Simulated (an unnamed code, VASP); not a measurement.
## Cu2O (Cuprite): VASP beside the unnamed code

Aim: how closely do two programs agree when they are given the same cell, functional and k mesh? The cell is taken from a series of runs on this material, whose earlier steps may have relaxed, scaled, displaced or heated it; both programs get it as it stands.

Method: plane waves, with VASP 6.6.1 beside it; LDA, in the unnamed code.

**1. Set-up**

The structure is cubic, space group Pn-3m (No. 224). The conventional cell has a = 4.151 Å, b = 4.151 Å, c = 4.151 Å, α = 90.00°, β = 90.00°, γ = 90.00°. Nearest to O lie 4 Cu at 1.80 Å. Nearest to Cu lie 2 O at 1.80 Å. Farther neighbours and most contacts between anions are not listed.

Coordinates:

```xyz
6
Lattice="4.1509 0.0000 0.0000 0.0000 4.1509 0.0000 0.0000 0.0000 4.1509" Properties=species:S:1:pos:R:3 pbc="T T T"
O     0.0000    0.0000    0.0000
O     2.0754    2.0754    2.0754
Cu    1.0377    1.0377    1.0377
Cu    1.0377    3.1131    3.1131
Cu    3.1131    3.1131    1.0377
Cu    3.1131    1.0377    3.1131
```

**2. VASP: zone-centre phonons, LDA**

Second derivatives magnify differences that forces hide, and they need a tight electronic threshold.

Lines of VASP's logs that name or quote its potential files are left out.

INCAR reads:

```
SYSTEM = Cu2O
PREC = Accurate
ENCUT = 600
EDIFF = 1E-08
NELM = 120
ISMEAR = 0
SIGMA = 0.01
LREAL = .FALSE.
ALGO = Normal
GGA = PW92
NBANDS = 34
LASPH = .TRUE.
LORBIT = 11
LWAVE = .FALSE.
LCHARG = .FALSE.
ISIF = 2
IBRION = 8
LEPSILON = .TRUE.
GGA_COMPAT = .FALSE.
EFERMI = MIDGAP
KPAR = 2
```

POSCAR reads:

```
Cu2O
1.0
    4.1508658876      0.0000000000      0.0000000000
    0.0000000000      4.1508658876      0.0000000000
    0.0000000000      0.0000000000      4.1508658876
O Cu
2 4
Direct
    0.0000000000      0.0000000000      0.0000000000
    0.5000000000      0.5000000000      0.5000000000
    0.2500000000      0.2500000000      0.2500000000
    0.2500000000      0.7500000000      0.7500000000
    0.7500000000      0.7500000000      0.2500000000
    0.7500000000      0.2500000000      0.7500000000
```

KPOINTS reads:

```
Automatic mesh
0
Gamma
8 8 8
0 0 0
```

PAW data sets: O and Cu (LDA family, release 64).

Command:

```
$ mpirun -np 2 vasp_std
```

Numbers of over 12 decimals in the logs are rounded to 6 here.

What it wrote:

```text
[banner, memory and clock lines left out]
running    2 mpi-ranks, on    1 nodes
 distrk:  each k-point on    1 cores,    2 groups
 distr:  one band on    1 cores,    1 groups

 POSCAR found type information on POSCAR O Cu
 POSCAR found :  2 types and       6 ions
|                                                                             |
|               ----> ADVICE to this user running VASP <----                  |
|                                                                             |
|     You enforced a specific xc type in the INCAR file but a different       |
|     [... a line on the potential file left out ...]
|     I HOPE YOU KNOW WHAT YOU ARE DOING!                                     |
|                                                                             |

 LDA part: xc-table for (Slater(with rela. corr.)+PW92), standard interpolation
 POSCAR, INCAR and KPOINTS ok, starting setup
 FFT: planning ... GRIDC
 FFT: planning ... GRID_SOFT
 FFT: planning ... GRID
 WAVECAR not read
 entering main loop
       N       E                     dE             d eps       ncg     rms          rms(c)
DAV:   1     0.557383042208E+03    0.55738E+03   -0.27999E+04  2380   0.303E+03
DAV:   2     0.616680795195E+02   -0.49571E+03   -0.48071E+03  2382   0.513E+02
DAV:   3    -0.320057813266E+02   -0.93674E+02   -0.90566E+02  3172   0.247E+02
DAV:   4    -0.388291237795E+02   -0.68233E+01   -0.67103E+01  3656   0.735E+01
DAV:   5    -0.389186048822E+02   -0.89481E-01   -0.89226E-01  3402   0.104E+01    0.190E+01
DAV:   6    -0.358399167511E+02    0.30787E+01   -0.63424E+01  3180   0.159E+02    0.121E+01
DAV:   7    -0.325743388932E+02    0.32656E+01   -0.15663E+01  3104   0.984E+01    0.319E+00
DAV:   8    -0.326433262116E+02   -0.68987E-01   -0.17538E+00  3266   0.892E+00    0.166E+00
DAV:   9    -0.325980325580E+02    0.45294E-01   -0.74892E-02  3370   0.424E+00    0.620E-01
DAV:  10    -0.325924021375E+02    0.56304E-02   -0.37997E-02  3246   0.334E+00    0.269E-01
DAV:  11    -0.325910260425E+02    0.13761E-02   -0.76878E-03  3860   0.107E+00    0.669E-02
DAV:  12    -0.325909588753E+02    0.67167E-04   -0.89595E-04  3288   0.322E-01    0.206E-02
DAV:  13    -0.325909683330E+02   -0.94577E-05   -0.13460E-04  3130   0.167E-01    0.117E-02
DAV:  14    -0.325909660518E+02    0.22812E-05   -0.15426E-05  3158   0.903E-02    0.330E-03
DAV:  15    -0.325909659491E+02    0.10269E-06   -0.10196E-06  3690   0.141E-02    0.187E-03
DAV:  16    -0.325909659073E+02    0.41799E-07   -0.21201E-07  3020   0.341E-03    0.504E-04
DAV:  17    -0.325909659044E+02    0.29386E-08   -0.19239E-08  1628   0.183E-03
   1 F= -.32590966E+02 E0= -.32590966E+02  d E =0.000000E+00
 Linear response reoptimize wavefunctions to high precision
DAV:   1    -0.325909659053E+02   -0.93405E-09   -0.23771E-08  2842   0.144E-03
DAV:   2    -0.325909659054E+02   -0.10550E-09   -0.91515E-10  1322   0.281E-04
DAV:   3    -0.325909659054E+02    0.29104E-10   -0.21110E-10  1318   0.141E-04
 Linear response G [H, r] |phi>, progress :
  Direction:   1
       N       E                     dE             d eps       ncg     rms
RMM:   1    -0.157251330757E+03   -0.15725E+03   -0.59090E+02  3302   0.461E+02
RMM:   2    -0.153236918946E+03    0.40144E+01   -0.21833E+01  2970   0.901E+01
RMM:   3    -0.158386872107E+03   -0.51500E+01   -0.21299E+01  3674   0.344E+01
RMM:   4    -0.159013140972E+03   -0.62627E+00   -0.16943E+00  3607   0.717E+00
RMM:   5    -0.159056248770E+03   -0.43108E-01   -0.19259E-01  3782   0.218E+00
RMM:   6    -0.159061123023E+03   -0.48743E-02   -0.22223E-02  3884   0.597E-01
RMM:   7    -0.159062026019E+03   -0.90300E-03   -0.36371E-03  3852   0.199E-01
RMM:   8    -0.159062136507E+03   -0.11049E-03   -0.59134E-04  3970   0.768E-02
RMM:   9    -0.159062161365E+03   -0.24859E-04   -0.18358E-04  3894   0.366E-02
RMM:  10    -0.159062166593E+03   -0.52275E-05   -0.11461E-04  3856   0.228E-02
RMM:  11    -0.159062168291E+03   -0.16980E-05   -0.11127E-04  3665   0.186E-02
RMM:  12    -0.159062169432E+03   -0.11411E-05   -0.11759E-04  3351   0.177E-02
RMM:  13    -0.159062168968E+03    0.46456E-06   -0.11197E-04  3093   0.178E-02
RMM:  14    -0.159062169958E+03   -0.99095E-06   -0.12164E-04  3129   0.177E-02
 Linear response G [H, r] |phi>, progress :
  Direction:   2
       N       E                     dE             d eps       ncg     rms
RMM:   1    -0.157265579634E+03   -0.15727E+03   -0.58601E+02  3399   0.461E+02
RMM:   2    -0.156205195722E+03    0.10604E+01   -0.23892E+01  2947   0.867E+01
RMM:   3    -0.160813948471E+03   -0.46088E+01   -0.20717E+01  3717   0.340E+01
RMM:   4    -0.161439199524E+03   -0.62525E+00   -0.15147E+00  3581   0.713E+00
RMM:   5    -0.161480712189E+03   -0.41513E-01   -0.19376E-01  3794   0.236E+00
RMM:   6    -0.161485457615E+03   -0.47454E-02   -0.22139E-02  3908   0.627E-01
[...]
RMM:   6    -0.246382728344E+01   -0.28248E-02    0.18374E-05  3692   0.305E-01
RMM:   7    -0.246428792964E+01   -0.46065E-03   -0.52498E-04  3631   0.109E-01
RMM:   8    -0.246434364210E+01   -0.55712E-04   -0.81320E-05  3456   0.315E-02
RMM:   9    -0.246434792064E+01   -0.42785E-05   -0.92451E-06  3439   0.958E-03
RMM:  10    -0.246434823090E+01   -0.31026E-06   -0.10371E-06  3300   0.321E-03
RMM:  11    -0.246434826702E+01   -0.36126E-07   -0.50875E-07  2968   0.156E-03
[...]
RMM:   8    -0.193476613936E+01   -0.46993E-03   -0.35802E-04  8085   0.111E-01    0.892E-03
RMM:   9    -0.193474458450E+01    0.21555E-04   -0.35196E-05  8090   0.295E-02    0.212E-03
RMM:  10    -0.193470346539E+01    0.41119E-04   -0.35977E-06  8077   0.964E-03    0.141E-03
RMM:  11    -0.193470087150E+01    0.25939E-05   -0.11128E-06  8328   0.339E-03    0.506E-04
RMM:  12    -0.193469160050E+01    0.92710E-05   -0.79840E-07  8304   0.188E-03    0.125E-04
RMM:  13    -0.193469608405E+01   -0.44835E-05   -0.88147E-07  8397   0.128E-03    0.213E-05
RMM:  14    -0.193469598726E+01    0.96786E-07   -0.77033E-07  7512   0.114E-03    0.141E-05
RMM:  15    -0.193469611809E+01   -0.13083E-06   -0.84754E-07  4949   0.112E-03    0.513E-06
 change of polarisation eV/A/(eV/A) component  2 :    -0.384     3.766    -0.301
 dielectric tensor                  component  2 :    -0.971    10.530    -0.761
 Linear response to external field, progress :
  Direction:   3
       N       E                     dE             d eps       ncg     rms          rms(c)
RMM:   1    -0.863212738121E+00   -0.86321E+00   -0.47362E+00  5620   0.371E+01
RMM:   2    -0.171563489986E+01   -0.85242E+00    0.18423E+00  6302   0.739E+00    0.147E+00
RMM:   3    -0.185444411517E+01   -0.13881E+00    0.42028E-01  6477   0.383E+00    0.831E-01
RMM:   4    -0.192547302357E+01   -0.71029E-01   -0.23478E-02  7318   0.236E+00    0.946E-02
RMM:   5    -0.193069187459E+01   -0.52189E-02    0.22288E-03  7304   0.102E+00    0.655E-02
RMM:   6    -0.193275766864E+01   -0.20658E-02   -0.31147E-04  6953   0.496E-01    0.330E-02
RMM:   7    -0.193430401145E+01   -0.15463E-02   -0.44258E-04  6922   0.246E-01    0.113E-02
RMM:   8    -0.193476518530E+01   -0.46117E-03   -0.35630E-04  8064   0.111E-01    0.883E-03
RMM:   9    -0.193474523503E+01    0.19950E-04   -0.34630E-05  8085   0.295E-02    0.216E-03
RMM:  10    -0.193470389517E+01    0.41340E-04   -0.28503E-06  8046   0.966E-03    0.143E-03
RMM:  11    -0.193470087123E+01    0.30239E-05   -0.41916E-07  8330   0.340E-03    0.502E-04
RMM:  12    -0.193469168064E+01    0.91906E-05   -0.27296E-07  8275   0.189E-03    0.128E-04
RMM:  13    -0.193469653273E+01   -0.48521E-05   -0.36791E-07  8420   0.129E-03    0.199E-05
RMM:  14    -0.193469623650E+01    0.29624E-06   -0.27642E-07  7353   0.114E-03    0.141E-05
RMM:  15    -0.193469629168E+01   -0.55187E-07   -0.25005E-07  5032   0.112E-03    0.492E-06
 change of polarisation eV/A/(eV/A) component  3 :    -0.305    -0.379     3.766
 dielectric tensor                  component  3 :    -0.773    -0.959    10.530
 Linear response DOF=           2
 Linear response progress:
  Degree of freedom:   1/  2
       N       E                     dE             d eps       ncg     rms          rms(c)
RMM:   1    -0.396449177207E+00   -0.39645E+00    0.17100E-01 14798   0.544E+00
RMM:   2    -0.357592649661E+00    0.38857E-01   -0.29300E-02  8463   0.210E+00    0.150E-01
RMM:   3    -0.359878745789E+00   -0.22861E-02   -0.86347E-03 10514   0.593E-01    0.720E-02
RMM:   4    -0.360528186216E+00   -0.64944E-03   -0.10050E-03  9038   0.352E-01    0.865E-02
RMM:   5    -0.361151530066E+00   -0.62334E-03   -0.34891E-04  9002   0.207E-01    0.169E-02
RMM:   6    -0.361171181590E+00   -0.19652E-04   -0.13028E-04 11454   0.624E-02    0.698E-03
RMM:   7    -0.361128922276E+00    0.42259E-04   -0.46883E-06 10272   0.155E-02    0.447E-03
RMM:   8    -0.361138265995E+00   -0.93437E-05   -0.11050E-06 11564   0.699E-03    0.917E-04
RMM:   9    -0.361134643853E+00    0.36221E-05    0.14466E-08 10986   0.250E-03    0.329E-04
RMM:  10    -0.361131865108E+00    0.27787E-05    0.80423E-08 11500   0.142E-03    0.119E-04
RMM:  11    -0.361131911930E+00   -0.46822E-07    0.41235E-07 10174   0.726E-04    0.833E-05
RMM:  12    -0.361132630278E+00   -0.71835E-06    0.28798E-07 11990   0.644E-04    0.313E-05
RMM:  13    -0.361132648592E+00   -0.18314E-07    0.43045E-07 10664   0.502E-04    0.171E-05
RMM:  14    -0.361132596089E+00    0.52503E-07    0.32209E-07 12722   0.477E-04    0.440E-06
RMM:  15    -0.361132533121E+00    0.62968E-07    0.39147E-07 12437   0.471E-04    0.650E-07
RMM:  16    -0.361132536055E+00   -0.29336E-08    0.40993E-07 12779   0.462E-04    0.446E-07
RMM:  17    -0.361132535379E+00    0.67614E-09    0.40597E-07 11206   0.463E-04    0.733E-08
 first order change of Fermi-energy   0.15707E-03
 force on displaced ion       1 direction 1 : -21.310  -0.000   0.000
 Born effective charge ion    1 direction 1 :  -1.755   0.000   0.000
 Linear response progress:
  Degree of freedom:   2/  2
       N       E                     dE             d eps       ncg     rms          rms(c)
RMM:   1    -0.250025855189E+00   -0.25003E+00   -0.37164E-01 15649   0.778E+00
RMM:   2    -0.243852790872E+00    0.61731E-02   -0.14091E-02 12794   0.148E+00    0.161E-01
RMM:   3    -0.244427183267E+00   -0.57439E-03   -0.40686E-03 15386   0.422E-01    0.103E-01
RMM:   4    -0.244723154951E+00   -0.29597E-03   -0.38548E-04 15305   0.148E-01    0.125E-02
RMM:   5    -0.244698616877E+00    0.24538E-04   -0.39584E-05 15789   0.317E-02    0.657E-03
RMM:   6    -0.244704446159E+00   -0.58293E-05   -0.26667E-06 13666   0.118E-02    0.265E-03
RMM:   7    -0.244703250666E+00    0.11955E-05    0.92072E-08 13493   0.910E-03    0.108E-03
RMM:   8    -0.244700719305E+00    0.25314E-05   -0.13123E-06 15788   0.398E-03    0.410E-04
RMM:   9    -0.244697990522E+00    0.27288E-05    0.19318E-07 15715   0.156E-03    0.297E-04
RMM:  10    -0.244696708382E+00    0.12821E-05   -0.49749E-07 14347   0.698E-04    0.104E-04
RMM:  11    -0.244696685547E+00    0.22834E-07   -0.91685E-08 15141   0.570E-04    0.477E-05
RMM:  12    -0.244696661944E+00    0.23603E-07   -0.27924E-07 16493   0.396E-04    0.297E-05
RMM:  13    -0.244696618096E+00    0.43848E-07   -0.41557E-08 15811   0.340E-04    0.170E-05
RMM:  14    -0.244696592567E+00    0.25529E-07   -0.13593E-07 18208   0.343E-04    0.395E-06
RMM:  15    -0.244696606644E+00   -0.14077E-07   -0.10562E-07 18191   0.318E-04    0.100E-06
RMM:  16    -0.244696606881E+00   -0.23642E-09   -0.11706E-07 18647   0.312E-04    0.774E-07
RMM:  17    -0.244696601019E+00    0.58620E-08   -0.82649E-08 15358   0.312E-04    0.173E-07
 first order change of Fermi-energy   0.80548E-04
 force on displaced ion       3 direction 1 : -11.891 -10.275 -10.275
 Born effective charge ion    3 direction 1 :   0.873   0.352   0.352
 Born effective charges drift removed
 Linear response finished
```

[end of part 1 of 3]

[Lines on the potential files, build, host, timing and source positions are cut from VASP's logs without a mark.]

[Logs are printed without paths, hosts, clocks, repeated set-up lines and the standing remarks that a program may print on its own settings, such as how far it seeks lower states.]

[Hosts, paths, dates, database ids (printed as entryN), source tags and the programs' standing remarks are cut or masked in the printed files.]

[VASP runs that did not converge can be left out without a line of their own.]
